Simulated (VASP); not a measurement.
# Nb3Ir (Pm-3n) in VASP: further runs

The runs below take Nb3Ir through single point, with r2SCAN.

Program: VASP 6.6.1. These are calculated values, not measurements. Logs are shortened: lines on timing, memory, paths and dates and some standing lists are left out, and cuts for length are marked.

## 1. The cell of the first run

The structure is cubic, space group Pm-3n (No. 223). The conventional cell has a = 5.216 Å, b = 5.216 Å, c = 5.216 Å, α = 90.00°, β = 90.00°, γ = 90.00°. Nb (site symmetry -4m2) has 10 Nb at 2.61 to 3.19 Å and 4 Ir at 2.92 Å within 3.4 Å. Ir (site symmetry m-3) has 12 Nb at 2.92 Å within 3.8 Å.

## 2. Single point, r2SCAN

The input, POSCAR:

```
Nb3Ir
1.0
    5.2162140600      0.0000000000      0.0000000000
    0.0000000000      5.2162140600      0.0000000000
    0.0000000000      0.0000000000      5.2162140600
Nb Ir
6 2
Direct
    0.2500000000      0.0000000000      0.5000000000
    0.5000000000      0.7500000000      0.0000000000
    0.7500000000      0.0000000000      0.5000000000
    0.5000000000      0.2500000000      0.0000000000
    0.0000000000      0.5000000000      0.7500000000
    0.0000000000      0.5000000000      0.2500000000
    0.0000000000      0.0000000000      0.0000000000
    0.5000000000      0.5000000000      0.5000000000
```

The input, INCAR.step1:

```
PREC     = Accurate       # precision mode
ENCUT    = 520            # plane-wave cutoff, eV
ISMEAR   = -1             # smearing method
SIGMA    = 0.1            # smearing width, eV
LREAL    = False          # projectors in reciprocal space
LASPH    = True           # aspherical terms in the spheres
NELM     = 100            # most SCF steps
NBANDS   = 58             # bands
GGA      = PE             # functional
ALGO     = Normal         # electronic algorithm
EDIFF    = 1E-4           # SCF threshold, eV
LWAVE    = True           # write WAVECAR
LCHARG   = False          # write CHGCAR
```

The input, INCAR.step2:

```
PREC     = Accurate       # precision mode
ENCUT    = 520            # plane-wave cutoff, eV
EDIFF    = 1E-6           # SCF threshold, eV
ISMEAR   = -1             # smearing method
SIGMA    = 0.1            # smearing width, eV
LREAL    = False          # projectors in reciprocal space
LASPH    = True           # aspherical terms in the spheres
NELM     = 100            # most SCF steps
ALGO     = Normal         # electronic algorithm
ISIF     = 2              # what is computed and relaxed
LWAVE    = False          # write WAVECAR
LCHARG   = False          # write CHGCAR
METAGGA  = R2SCAN         # meta-GGA
LMIXTAU  = True         
NBANDS   = 58             # bands
ISTART   = 1
```

The input, KPOINTS:

```
regular mesh
0
Gamma
  7 7 7
```

Potentials or basis: VASP PAW PBE potentials, release 64 (Nb_sv, Ir).

On the command line:

```
cat potpaw_PBE.64/Nb_sv/POTCAR potpaw_PBE.64/Ir/POTCAR > POTCAR
cp INCAR.step1 INCAR
mpirun -np 1 vasp_std > vasp.out
cp INCAR.step2 INCAR
mpirun -np 1 vasp_std > vasp.out
```

OUTCAR:

```text
PREC = Accurate
   ENCUT = 520
   EDIFF = 1E-6
   ISMEAR = -1
   LREAL = False
   LASPH = True
   NELM = 100
   ISIF = 2
   METAGGA = R2SCAN
   ISTART = 1

 ion  position               nearest neighbor table
   1  0.250  0.000  0.500-   3 2.61   3 2.61   8 2.92   7 2.92   8 2.92   7 2.92
   2  0.500  0.750  0.000-   4 2.61   4 2.61   8 2.92   8 2.92   7 2.92   7 2.92
   3  0.750  0.000  0.500-   1 2.61   1 2.61   8 2.92   7 2.92   8 2.92   7 2.92
   4  0.500  0.250  0.000-   2 2.61   2 2.61   8 2.92   8 2.92   7 2.92   7 2.92
   5  0.000  0.500  0.750-   6 2.61   6 2.61   8 2.92   7 2.92   7 2.92   8 2.92
   6  0.000  0.500  0.250-   5 2.61   5 2.61   8 2.92   7 2.92   7 2.92   8 2.92
   7  0.000  0.000  0.000-   1 2.92   2 2.92   3 2.92   4 2.92   5 2.92   6 2.92   1 2.92   3 2.92
                             5 2.92   6 2.92   2 2.92   4 2.92
   8  0.500  0.500  0.500-   1 2.92   2 2.92   3 2.92   4 2.92   5 2.92   6 2.92   2 2.92   4 2.92
                             1 2.92   3 2.92   5 2.92   6 2.92

  LATTYP: Found a simple cubic cell.
 ALAT       =     5.2162140600

  Lattice vectors:

 A1 = (   5.2162140600,   0.0000000000,   0.0000000000)
 A2 = (   0.0000000000,   5.2162140600,   0.0000000000)
 A3 = (   0.0000000000,   0.0000000000,   5.2162140600)

Analysis of symmetry for initial positions (statically):
=====================================================================
 Subroutine PRICEL returns:
 Original cell was already a primitive cell.

 Routine SETGRP: Setting up the symmetry group for a
 simple cubic supercell.

 Subroutine GETGRP returns: Found 48 space group operations
 (whereof 24 operations were pure point group operations)
 out of a pool of 48 trial point group operations.

The static configuration has the point symmetry T_h .
 The point group associated with its full space group is O_h .

Analysis of symmetry for dynamics (positions and initial velocities):
=====================================================================
 Subroutine PRICEL returns:
 Original cell was already a primitive cell.

 Routine SETGRP: Setting up the symmetry group for a
 simple cubic supercell.

 Subroutine GETGRP returns: Found 48 space group operations
 (whereof 24 operations were pure point group operations)
 out of a pool of 48 trial point group operations.

The dynamic configuration has the point symmetry T_h .
 The point group associated with its full space group is O_h .

 Subroutine INISYM returns: Found 48 space group operations
 (whereof 24 operations are pure point group operations),
 and found     1 'primitive' translations

----------------------------------------------------------------------------------------

                                     Primitive cell

  volume of cell :     141.9274

  direct lattice vectors                    reciprocal lattice vectors
     5.216214060  0.000000000  0.000000000     0.191709924  0.000000000  0.000000000
     0.000000000  5.216214060  0.000000000     0.000000000  0.191709924  0.000000000
     0.000000000  0.000000000  5.216214060     0.000000000  0.000000000  0.191709924

  length of vectors
     5.216214060  5.216214060  5.216214060     0.191709924  0.191709924  0.191709924

  position of ions in fractional coordinates (direct lattice)
     0.250000000  0.000000000  0.500000000
     0.500000000  0.750000000  0.000000000
     0.750000000  0.000000000  0.500000000
     0.500000000  0.250000000  0.000000000
     0.000000000  0.500000000  0.750000000
     0.000000000  0.500000000  0.250000000
     0.000000000  0.000000000  0.000000000
     0.500000000  0.500000000  0.500000000

  ion indices of the primitive-cell ions
   primitive index   ion index
                 1           1
                 2           2
                 3           3
                 4           4
                 5           5
                 6           6
                 7           7
                 8           8

----------------------------------------------------------------------------------------

 KPOINTS: regular mesh

Automatic generation of k-mesh.
 Grid dimensions read from file:
 generate k-points for:    7    7    7

 Generating k-lattice:

  Cartesian coordinates                     Fractional coordinates (reciprocal lattice)
     0.027387132  0.000000000  0.000000000     0.142857143  0.000000000  0.000000000
     0.000000000  0.027387132  0.000000000     0.000000000  0.142857143  0.000000000
     0.000000000  0.000000000  0.027387132     0.000000000  0.000000000  0.142857143

  Length of vectors
     0.027387132  0.027387132  0.027387132

  Shift w.r.t. Gamma in fractional coordinates (k-lattice)
     0.000000000  0.000000000  0.000000000

 Subroutine IBZKPT returns following result:
 ===========================================

 Found     20 irreducible k-points:

 Following reciprocal coordinates:
            Coordinates               Weight
  0.000000  0.000000  0.000000      1.000000
  0.142857  0.000000  0.000000      6.000000
  0.285714  0.000000  0.000000      6.000000
  0.428571  0.000000  0.000000      6.000000
  0.142857  0.142857  0.000000     12.000000
  0.285714  0.142857  0.000000     24.000000
[... 12 lines left out ...]
  0.428571  0.428571  0.285714     24.000000
  0.428571  0.428571  0.428571      8.000000
   k-points           NKPTS =     20   k-points in BZ     NKDIM =     20   number of bands    NBANDS=     58
   number of dos      NEDOS =    301   number of ions     NIONS =      8
   total plane-waves  NPLWV =  64000
   dimension x,y,z NGX =    40 NGY =   40 NGZ =   40
   dimension x,y,z NGXF=    80 NGYF=   80 NGZF=   80
   ions per type =               6   2
   NGX,Y,Z   is equivalent  to a cutoff of  12.75, 12.75, 12.75 a.u.
   NGXF,Y,Z  is equivalent  to a cutoff of  25.50, 25.50, 25.50 a.u.
 SYSTEM =  unknown system
   PREC   = accura    normal or accurate (medium, high low for compatibility)
   ISTART =      1    job   : 0-new  1-cont  2-samecut
   ICHARG =      0    charge: 1-file 2-atom 10-const
   ISPIN  =      1    spin polarized calculation?
   LNONCOLLINEAR =      F non collinear calculations
   LSORBIT =      F    spin-orbit coupling
   LASPH  =      T    aspherical Exc in radial PAW
   ENCUT  =  520.0 eV  38.22 Ry    6.18 a.u.   9.70  9.70  9.70*2*pi/ulx,y,z
   NELM   =    100;   NELMIN=  2; NELMDL=  0     # of ELM steps
   EDIFF  = 0.1E-05   stopping-criterion for ELM
   LREAL  =      F    real-space projection
[... 7 lines left out ...]
   TEBEG  =    0.0;   TEEND  =   0.0 temperature during run
   PSTRESS=    0.0 pullay stress
   NELECT =      96.0000    total number of electrons
   NUPDOWN=      -1.0000    fix difference up-down
   EMIN   =  10.00;   EMAX   =-10.00  energy-range for DOS
   EFERMI =   0.00;   METHOD = LEGACY
   ISMEAR =    -1;   SIGMA  =   0.10  broadening in eV -4-tet -1-fermi 0-gaus
   EFERMI_NEDOS =   21; number of points for ismear=-14 and -15
   IALGO  =     38    algorithm
   IMIX   =      4    mixing-type and parameters
     AMIX     =   0.40;   BMIX     =  1.00
     AMIX_MAG =   1.60;   BMIX_MAG =  1.00
  volume/ion in A,a.u.               =      17.74       119.72
  Fermi-wavevector in a.u.,A,eV,Ry     =   1.437065  2.715660 28.098162  2.065157
  Thomas-Fermi vector in A             =   2.556184
   LORBIT       =      0    0 simple, 1 ext, 2 COOP (PROOUT), +10 PAW based schemes
   METAGGA = R2SCAN    functional components
   LHFCALC =     F    Hartree Fock is set to
   AEXX    =    0.0000 exact exchange contribution
   IVDW    =     0    specifies the selected vdW correction
   LEPSILON=     F    determine dielectric tensor
   LRPA    =     F    only Hartree local field effects (RPA)
 non-spin polarized calculation
  energy-cutoff  :      520.00
  volume of cell :      141.93
 maximum number of plane-waves:      3887
 NGX is ok and might be reduce to    40
   NGX = 19   NGY = 19   NGZ = 19

 number of electron      96.0000010 magnetization

 Free energy of the ion-electron system (eV)
  ---------------------------------------------------
  ext. energy  EPLUGINS =         0.00000000
  ---------------------------------------------------
  free energy    TOTEN  =      -257.71358112 eV

  energy without entropy =     -257.54216501  energy(sigma->0) =     -257.62787307

 E-fermi :  10.6419     XC(G=0): -13.7409

 val. band max:       10.6285227915   @ k =   0.4286   0.2857   0.1429
 cond. band min:      10.6643990583   @ k =   0.4286   0.1429   0.0000
 fundamental gap:      0.0358762668
 Fermi energy:        10.6419343316

 k-point     1 :       0.0000    0.0000    0.0000
  band No.  band energies     occupation
      1     -46.2487      2.00000
      2     -46.1570      2.00000
      3     -46.1570      2.00000
      4     -45.8877      2.00000
      5     -45.8877      2.00000
      6     -45.8877      2.00000
[... 50 lines left out ...]
     57      13.0152      0.00000
     58      14.1526      0.00000

 k-point     2 :       0.1429    0.0000    0.0000
  band No.  band energies     occupation
      1     -46.2412      2.00000
      2     -46.1603      2.00000
      3     -46.1470      2.00000
      4     -45.9026      2.00000
      5     -45.8877      2.00000
      6     -45.8877      2.00000
[... 50 lines left out ...]
     57      13.3141      0.00000
     58      13.9583      0.00000

 k-point     3 :       0.2857    0.0000    0.0000
  band No.  band energies     occupation
      1     -46.2232      2.00000
      2     -46.1699      2.00000
      3     -46.1158      2.00000
      4     -45.9441      2.00000
      5     -45.8877      2.00000
      6     -45.8877      2.00000
[... 972 lines left out ...]
      3     -46.0629      2.00000
      4     -46.0126      2.00000
      5     -45.9978      2.00000
      6     -45.9456      2.00000
[... 50 lines left out ...]
     57      12.9001      0.00000
     58      13.0119      0.00000

 k-point    20 :       0.4286    0.4286    0.4286
  band No.  band energies     occupation
      1     -46.0815      2.00000
      2     -46.0695      2.00000
      3     -46.0695      2.00000
      4     -46.0087      2.00000
      5     -46.0087      2.00000
      6     -46.0012      2.00000
[... 50 lines left out ...]
     57      12.9771      0.00000
     58      12.9777      0.00000

------------------------ aborting loop because EDIFF is reached ----------------------------------------

  FORCE on cell =-STRESS in cart. coord.  units (eV):
  Direction    XX          YY          ZZ          XY          YZ          ZX
  --------------------------------------------------------------------------------------
  -------------------------------------------------------------------------------------
  Total       -7.5164813     -7.5164813     -7.5164813      0.0000000      0.0000000      0.0000000
  in kB      -84.8513879    -84.8513879    -84.8513879      0.0000000      0.0000000      0.0000000
  external PRESSURE =     -84.8513879 kB  Pullay stress =       0.0000000 kB

 VOLUME and BASIS-vectors are now :
 -----------------------------------------------------------------------------
  energy-cutoff  :      520.00
  volume of cell :      141.93
      direct lattice vectors                 reciprocal lattice vectors
     5.216214060  0.000000000  0.000000000     0.191709924  0.000000000  0.000000000
     0.000000000  5.216214060  0.000000000     0.000000000  0.191709924  0.000000000
     0.000000000  0.000000000  5.216214060     0.000000000  0.000000000  0.191709924

 POSITION                                       TOTAL-FORCE (eV/Angst)
 -----------------------------------------------------------------------------------
      1.30405      0.00000      2.60811        -0.000000      0.000000      0.000000
      2.60811      3.91216      0.00000         0.000000      0.000000      0.000000
      3.91216      0.00000      2.60811         0.000000      0.000000     -0.000000
      2.60811      1.30405      0.00000         0.000000     -0.000000     -0.000000
      0.00000      2.60811      3.91216        -0.000000     -0.000000     -0.000000
      0.00000      2.60811      1.30405        -0.000000     -0.000000      0.000000
      0.00000      0.00000      0.00000        -0.000000     -0.000000      0.000000
      2.60811      2.60811      2.60811        -0.000000     -0.000000      0.000000
 -----------------------------------------------------------------------------------
    total drift:                                0.000000     -0.000000      0.000000

  FREE ENERGIE OF THE ION-ELECTRON SYSTEM (eV)
  ---------------------------------------------------
  free  energy   TOTEN  =      -257.7135811245 eV

  energy  without entropy=     -257.5421650107  energy(sigma->0) =     -257.62787307
```

Run time: 9 min. Hardware: 1 thread of Intel Xeon Platinum 8375C at 2.90GHz (Ice Lake), shared host; peak memory 0.33 GiB.

What came out:

```yaml
Free_energy: -257.7136 eV
Pressure: -8.5 GPa
Band_gap_on_the_k_mesh: zero (bands 48 and 49 overlap by 1.38 eV)
```

Caveat: the cell stands under tension; the PAW data sets were made with another functional, which shifts forces and pressure a little; spin-orbit coupling is left out, which moves the levels of the heavy elements.

## 3. Single point, r2SCAN

This run uses another cell than the first one, of 18.08 Å³/atom.

POSCAR: that of step 2 with these lines changed.

```diff
@@ -2,5 +2,5 @@
 1.0
-    5.2162140600      0.0000000000      0.0000000000
-    0.0000000000      5.2162140600      0.0000000000
-    0.0000000000      0.0000000000      5.2162140600
+    5.2494392500      0.0000000000      0.0000000000
+    0.0000000000      5.2494392500      0.0000000000
+    0.0000000000      0.0000000000      5.2494392500
 Nb Ir
```

The input, INCAR.step1:

```
PREC = Accurate
ENCUT = 520
ISMEAR = -1
SIGMA = 0.1
LREAL = False
LASPH = True
NELM = 100
NBANDS = 58
GGA = PE
ALGO = Normal
EDIFF = 1E-4
LWAVE = True
LCHARG = False
```

The input, INCAR.step2:

```
PREC = Accurate
ENCUT = 520
EDIFF = 1E-6
ISMEAR = -1
SIGMA = 0.1
LREAL = False
LASPH = True
NELM = 100
ALGO = Normal
ISIF = 2
LWAVE = False
LCHARG = False
METAGGA = R2SCAN
LMIXTAU = True
NBANDS = 58
ISTART = 1
```

KPOINTS is that of step 2.

Potentials or basis: VASP PAW PBE potentials, release 64 (Nb_sv, Ir).

On the command line:

```
cat potpaw_PBE.64/Nb_sv/POTCAR potpaw_PBE.64/Ir/POTCAR > POTCAR
cp INCAR.step1 INCAR
mpirun -np 1 vasp_std > vasp.out
cp INCAR.step2 INCAR
mpirun -np 1 vasp_std > vasp.out
```

Wall time 8.5 min (1 thread of Intel Xeon Platinum 8375C at 2.90GHz (Ice Lake), shared host); peak memory 0.34 GiB.

The run converged. Its results:

| Item | Value |
| --- | --- |
| Free energy | -257.5389 eV |
| Pressure | -12.1 GPa |
| Band gap on the k mesh | zero (bands 48 and 49 overlap by 1.39 eV) |

Levels at points of the mesh, in eV from the Fermi level:
```
           k point  band 44  band 45  band 46  band 47  band 48  band 49  band 50  band 51  band 52  band 53
(0.00, 0.00, 0.00)    -1.59    -1.39    -1.39    -1.10    -1.10    -1.10     0.56     0.56     1.01     1.01
```

Caveat: the cell stands under tension; the PAW data sets were made with another functional, which shifts forces and pressure a little; spin-orbit coupling is left out, which moves the levels of the heavy elements.

The gap in the log of VASP goes by the Fermi energy; the results here count the filled bands.